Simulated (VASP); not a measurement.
# BIr (P-6m2) in VASP: single point with r2SCAN

Aim: the single point of BIr with r2SCAN.

All numbers are computed with VASP 6.6.1; they aren't measurements. Logs are shortened: lines on timing, memory, paths and dates and some standing lists are left out, and cuts for length are marked.

## 1. The cell of the first run

The structure is hexagonal, space group P-6m2 (No. 187). The conventional cell has a = 3.128 Å, b = 3.128 Å, c = 2.557 Å, α = 90.00°, β = 90.00°, γ = 120.00°. B (site symmetry -6m2) has 6 Ir at 2.21 Å and 2 B at 2.56 Å within 2.9 Å. Within 2.9 Å of Ir (site symmetry -6m2) lie 6 B at 2.21 Å and 2 Ir at 2.56 Å.

## 2. Single point, r2SCAN

Contents of POSCAR:

```
BIr
1.0
    3.1278460097      0.0000000000      0.0000000000
   -1.5639230049      2.7087941035      0.0000000000
    0.0000000000      0.0000000000      2.5568199615
B Ir
1 1
Direct
    0.3333333333      0.6666666667      0.5000000000
    0.0000000000      0.0000000000      0.0000000000
```

Contents of INCAR.step1:

```
SYSTEM = BIr
PREC = Accurate
ENCUT = 520
ISMEAR = 0
SIGMA = 0.15
LREAL = .False.
LASPH = .True.
NELM = 60
NBANDS = 13
GGA = PE
ALGO = Normal
EDIFF = 1E-4
LWAVE = .True.
LCHARG = .False.
```

Contents of INCAR.step2:

```
SYSTEM = BIr
PREC = Accurate
ENCUT = 520
EDIFF = 1E-6
ISMEAR = 0
SIGMA = 0.15
LREAL = .False.
LASPH = .True.
NELM = 60
ALGO = Normal
ISIF = 2
LWAVE = .False.
LCHARG = .True.
METAGGA = R2SCAN
LMIXTAU = .True.
LELF = .True.
LVHAR = .True.
NBANDS = 13
ISTART = 1
```

Contents of KPOINTS:

```
Automatic mesh
0
Gamma
  21 21 20
  0 0 0
```

Potentials or basis: VASP PAW PBE potentials, release 64 (B, Ir).

Run with:

```
$ cat potpaw_PBE.64/B/POTCAR potpaw_PBE.64/Ir/POTCAR > POTCAR
$ cp INCAR.step1 INCAR
$ mpirun -np 1 vasp_std > vasp.out
$ cp INCAR.step2 INCAR
$ mpirun -np 1 vasp_std > vasp.out
```

OUTCAR:

```text
SYSTEM = BIr
   PREC = Accurate
   ENCUT = 520
   EDIFF = 1E-6
   ISMEAR = 0
   LREAL = .False.
   LASPH = .True.
   NELM = 60
   ISIF = 2
   METAGGA = R2SCAN
   ISTART = 1

 ion  position               nearest neighbor table
   1  0.333  0.667  0.500-   2 2.21   2 2.21   2 2.21   2 2.21   2 2.21   2 2.21
   2  0.000  0.000  0.000-   1 2.21   1 2.21   1 2.21   1 2.21   1 2.21   1 2.21

  LATTYP: Found a hexagonal cell.
 ALAT       =     3.1278460097
 C/A-ratio  =     0.8174379281

  Lattice vectors:

 A1 = (   3.1278460097,   0.0000000000,   0.0000000000)
 A2 = (  -1.5639230049,   2.7087941035,   0.0000000000)
 A3 = (   0.0000000000,   0.0000000000,   2.5568199615)

Analysis of symmetry for initial positions (statically):
=====================================================================
 Subroutine PRICEL returns:
 Original cell was already a primitive cell.

 Routine SETGRP: Setting up the symmetry group for a
 hexagonal supercell.

 Subroutine GETGRP returns: Found 12 space group operations
 (whereof 12 operations were pure point group operations)
 out of a pool of 24 trial point group operations.

The static configuration has the point symmetry D_3h.

Analysis of symmetry for dynamics (positions and initial velocities):
=====================================================================
 Subroutine PRICEL returns:
 Original cell was already a primitive cell.

 Routine SETGRP: Setting up the symmetry group for a
 hexagonal supercell.

 Subroutine GETGRP returns: Found 12 space group operations
 (whereof 12 operations were pure point group operations)
 out of a pool of 24 trial point group operations.

The dynamic configuration has the point symmetry D_3h.

 Subroutine INISYM returns: Found 12 space group operations
 (whereof 12 operations are pure point group operations),
 and found     1 'primitive' translations

----------------------------------------------------------------------------------------

                                     Primitive cell

  volume of cell :      21.6631

  direct lattice vectors                    reciprocal lattice vectors
     3.127846010  0.000000000  0.000000000     0.319708834  0.184583981  0.000000000
    -1.563923005  2.708794103  0.000000000     0.000000000  0.369167962  0.000000000
     0.000000000  0.000000000  2.556819962     0.000000000  0.000000000  0.391110839

  length of vectors
     3.127846010  3.127846010  2.556819962     0.369167962  0.369167962  0.391110839

  position of ions in fractional coordinates (direct lattice)
     0.333333333  0.666666667  0.500000000
     0.000000000  0.000000000  0.000000000

  ion indices of the primitive-cell ions
   primitive index   ion index
                 1           1
                 2           2

----------------------------------------------------------------------------------------

 KPOINTS: Automatic mesh

Automatic generation of k-mesh.
 Grid dimensions read from file:
 generate k-points for:   21   21   20

 Generating k-lattice:

  Cartesian coordinates                     Fractional coordinates (reciprocal lattice)
     0.015224230  0.008789713  0.000000000     0.047619048  0.000000000  0.000000000
     0.000000000  0.017579427  0.000000000     0.000000000  0.047619048  0.000000000
     0.000000000  0.000000000  0.019555542     0.000000000  0.000000000  0.050000000

  Length of vectors
     0.017579427  0.017579427  0.019555542

  Shift w.r.t. Gamma in fractional coordinates (k-lattice)
     0.000000000  0.000000000  0.000000000

 Subroutine IBZKPT returns following result:
 ===========================================

 Found    528 irreducible k-points:

 Following reciprocal coordinates:
            Coordinates               Weight
  0.000000  0.000000  0.000000      1.000000
  0.047619  0.000000  0.000000      6.000000
  0.095238  0.000000  0.000000      6.000000
  0.142857  0.000000  0.000000      6.000000
  0.190476  0.000000  0.000000      6.000000
  0.238095 -0.000000  0.000000      6.000000
[... 16 lines left out ...]
  0.142857  0.095238  0.000000     12.000000
  0.190476  0.095238  0.000000     12.000000
 [... further k-points ...]
   k-points           NKPTS =    528   k-points in BZ     NKDIM =    528   number of bands    NBANDS=     13
   number of dos      NEDOS =    301   number of ions     NIONS =      2
   total plane-waves  NPLWV =  11520
   dimension x,y,z NGX =    24 NGY =   24 NGZ =   20
   dimension x,y,z NGXF=    48 NGYF=   48 NGZF=   40
   ions per type =               1   1
   NGX,Y,Z   is equivalent  to a cutoff of  12.76, 12.76, 13.00 a.u.
   NGXF,Y,Z  is equivalent  to a cutoff of  25.51, 25.51, 26.01 a.u.
 SYSTEM =  BIr
   PREC   = accura    normal or accurate (medium, high low for compatibility)
   ISTART =      1    job   : 0-new  1-cont  2-samecut
   ICHARG =      0    charge: 1-file 2-atom 10-const
   ISPIN  =      1    spin polarized calculation?
   LNONCOLLINEAR =      F non collinear calculations
   LSORBIT =      F    spin-orbit coupling
   LASPH  =      T    aspherical Exc in radial PAW
   ENCUT  =  520.0 eV  38.22 Ry    6.18 a.u.   5.82  5.82  4.75*2*pi/ulx,y,z
   NELM   =     60;   NELMIN=  2; NELMDL=  0     # of ELM steps
   EDIFF  = 0.1E-05   stopping-criterion for ELM
   LREAL  =      F    real-space projection
[... 7 lines left out ...]
   TEBEG  =    0.0;   TEEND  =   0.0 temperature during run
   PSTRESS=    0.0 pullay stress
   NELECT =      12.0000    total number of electrons
   NUPDOWN=      -1.0000    fix difference up-down
   EMIN   =  10.00;   EMAX   =-10.00  energy-range for DOS
   EFERMI =   0.00;   METHOD = LEGACY
   ISMEAR =     0;   SIGMA  =   0.15  broadening in eV -4-tet -1-fermi 0-gaus
   EFERMI_NEDOS =   21; number of points for ismear=-14 and -15
   IALGO  =     38    algorithm
   IMIX   =      4    mixing-type and parameters
     AMIX     =   0.40;   BMIX     =  1.00
     AMIX_MAG =   1.60;   BMIX_MAG =  1.00
  volume/ion in A,a.u.               =      10.83        73.10
  Fermi-wavevector in a.u.,A,eV,Ry     =   1.344502  2.540740 24.595051  1.807685
  Thomas-Fermi vector in A             =   2.472490
   LORBIT       =      0    0 simple, 1 ext, 2 COOP (PROOUT), +10 PAW based schemes
   METAGGA = R2SCAN    functional components
   LHFCALC =     F    Hartree Fock is set to
   AEXX    =    0.0000 exact exchange contribution
   IVDW    =     0    specifies the selected vdW correction
   LEPSILON=     F    determine dielectric tensor
   LRPA    =     F    only Hartree local field effects (RPA)
 non-spin polarized calculation
 Gauss-broadening in eV      SIGMA  =   0.15
  energy-cutoff  :      520.00
  volume of cell :       21.66
 maximum number of plane-waves:       598
 NGX is ok and might be reduce to    24
   NGX = 11   NGY = 11   NGZ =  9

 number of electron      12.0000000 magnetization

 Free energy of the ion-electron system (eV)
  ---------------------------------------------------
  ext. energy  EPLUGINS =         0.00000000
  ---------------------------------------------------
  free energy    TOTEN  =       -59.95676818 eV

  energy without entropy =      -59.94972814  energy(sigma->0) =      -59.95324816

 E-fermi :   8.7437     XC(G=0): -14.2351

 val. band max:        8.7367751486   @ k =   0.3810   0.2381   0.1000
 cond. band min:       8.7481154430   @ k =   0.3333   0.1429   0.5000
 fundamental gap:      0.0113402944
 Fermi energy:         8.7437439004

 k-point     1 :       0.0000    0.0000    0.0000
  band No.  band energies     occupation
      1      -4.8495      2.00000
      2       2.1429      2.00000
      3       3.3669      2.00000
      4       3.3669      2.00000
      5       8.3516      1.99978
      6       8.3516      1.99978
      7      13.6529      0.00000
      8      15.0775      0.00000
      9      15.0775      0.00000
     10      17.1387      0.00000
     11      23.0816      0.00000
     12      23.0816      0.00000
     13      25.8520      0.00000

 k-point     2 :       0.0476    0.0000    0.0000
  band No.  band energies     occupation
      1      -4.7975      2.00000
      2       2.1405      2.00000
      3       3.3348      2.00000
      4       3.4139      2.00000
      5       8.2722      1.99999
      6       8.3444      1.99983
      7      13.7698      0.00000
      8      14.9008      0.00000
      9      14.9565      0.00000
     10      17.2670      0.00000
     11      23.0035      0.00000
     12      23.2378      0.00000
     13      26.0687      0.00000

 k-point     3 :       0.0952    0.0000    0.0000
  band No.  band energies     occupation
      1      -4.6433      2.00000
      2       2.1254      2.00000
      3       3.2530      2.00000
      4       3.5540      2.00000
      5       8.0579      2.00000
      6       8.3236      1.99993
      7      14.0943      0.00000
      8      14.4095      0.00000
      9      14.6187      0.00000
     10      17.6328      0.00000
     11      22.8601      0.00000
     12      23.6801      0.00000
     13      26.5411      0.00000

 k-point     4 :       0.1429    0.0000    0.0000
  band No.  band energies     occupation
      1      -4.3926      2.00000
      2       2.0750      2.00000
      3       3.1614      2.00000
      4       3.7840      2.00000
      5       7.7602      2.00000
      6       8.2913      1.99998
      7      13.6888      0.00000
      8      14.1199      0.00000
      9      14.5657      0.00000
     10      18.1915      0.00000
     11      22.7712      0.00000
     12      24.3464      0.00000
     13      26.8967      0.00000

 k-point     5 :       0.1905    0.0000    0.0000
  band No.  band energies     occupation
      1      -4.0556      2.00000
      2       1.9631      2.00000
      3       3.1070      2.00000
      4       4.0983      2.00000
      5       7.4299      2.00000
      6       8.2504      2.00000
      7      12.8309      0.00000
      8      13.5170      0.00000
      9      15.1187      0.00000
     10      18.8799      0.00000
     11      22.7921      0.00000
     12      25.1697      0.00000
     13      26.8111      0.00000
[... 257 lines left out ...]
 k-point    22 :       0.0952    0.0952    0.0000
  band No.  band energies     occupation
      1      -4.2453      2.00000
      2       2.0320      2.00000
      3       3.1274      2.00000
      4       3.9210      2.00000
      5       7.6174      2.00000
      6       8.2615      1.99999
      7      13.3015      0.00000
      8      13.8366      0.00000
      9      14.8199      0.00000
     10      18.5372      0.00000
     11      22.7147      0.00000
     12      24.7326      0.00000
     13      26.9482      0.00000

 k-point    23 :       0.1429    0.0952    0.0000
  band No.  band energies     occupation
      1      -3.9131      2.00000
      2       1.9065      2.00000
      3       3.0990      2.00000
      4       4.2316      2.00000
      5       7.3284      2.00000
      6       8.2098      2.00000
      7      12.4778      0.00000
      8      13.2843      0.00000
      9      15.3376      0.00000
     10      19.2363      0.00000
     11      22.7160      0.00000
     12      25.5169      0.00000
     13      26.7386      0.00000

 k-point    24 :       0.1905    0.0952    0.0000
  band No.  band energies     occupation
      1      -3.5098      2.00000
      2       1.7263      2.00000
      3       3.1188      2.00000
      4       4.6153      2.00000
      5       7.0396      2.00000
      6       8.1513      2.00000
      7      11.5818      0.00000
      8      12.6805      0.00000
      9      15.8865      0.00000
     10      19.9916      0.00000
     11      22.8279      0.00000
     12      26.0767      0.00000
     13      26.5469      0.00000

 [... further k-points ...]

------------------------ aborting loop because EDIFF is reached ----------------------------------------

  FORCE on cell =-STRESS in cart. coord.  units (eV):
  Direction    XX          YY          ZZ          XY          YZ          ZX
  --------------------------------------------------------------------------------------
  -------------------------------------------------------------------------------------
  Total       -1.0075387     -1.0075387      5.4993939      0.0000000      0.0000000      0.0000000
  in kB      -74.5162191    -74.5162191    406.7278389      0.0000000      0.0000000      0.0000000
  external PRESSURE =      85.8984669 kB  Pullay stress =       0.0000000 kB

 VOLUME and BASIS-vectors are now :
 -----------------------------------------------------------------------------
  energy-cutoff  :      520.00
  volume of cell :       21.66
      direct lattice vectors                 reciprocal lattice vectors
     3.127846010  0.000000000  0.000000000     0.319708834  0.184583981  0.000000000
    -1.563923005  2.708794103  0.000000000     0.000000000  0.369167962  0.000000000
     0.000000000  0.000000000  2.556819962     0.000000000  0.000000000  0.391110839

 POSITION                                       TOTAL-FORCE (eV/Angst)
 -----------------------------------------------------------------------------------
     -0.00000      1.80586      1.27841         0.000000      0.000000      0.000000
      0.00000      0.00000      0.00000        -0.000000     -0.000000      0.000000
 -----------------------------------------------------------------------------------
    total drift:                               -0.000000      0.000000     -0.000000

  FREE ENERGIE OF THE ION-ELECTRON SYSTEM (eV)
  ---------------------------------------------------
  free  energy   TOTEN  =       -59.9567681799 eV

  energy  without entropy=      -59.9497281358  energy(sigma->0) =      -59.95324816
```

Run time: 3.1 min. Hardware: 1 thread of Intel Xeon Platinum 8488C (Sapphire Rapids), shared host; peak memory 0.27 GiB.

What came out:

```
Free energy            : -59.9568 eV
Pressure               : 8.6 GPa
Band gap on the k mesh : zero (bands 6 and 7 overlap by 1.91 eV)
```

Levels at points of the mesh, in eV from the Fermi level:
| k point | band 2 | band 3 | band 4 | band 5 | band 6 | band 7 | band 8 | band 9 | band 10 | band 11 |
| --- | --- | --- | --- | --- | --- | --- | --- | --- | --- | --- |
| (0.00, 0.00, 0.00) | -6.60 | -5.38 | -5.38 | -0.39 | -0.39 | 4.91 | 6.33 | 6.33 | 8.39 | 14.34 |
| (0.00, 0.00, 0.50) | -7.19 | -5.01 | -5.01 | -3.13 | -3.13 | 3.65 | 5.12 | 5.12 | 11.02 | 14.40 |

Caveat: the stress differs along the axes, from -7 to 41 GPa; the PAW data sets were made with another functional, which shifts forces and pressure a little; spin-orbit coupling is left out, which moves the levels of the heavy elements.
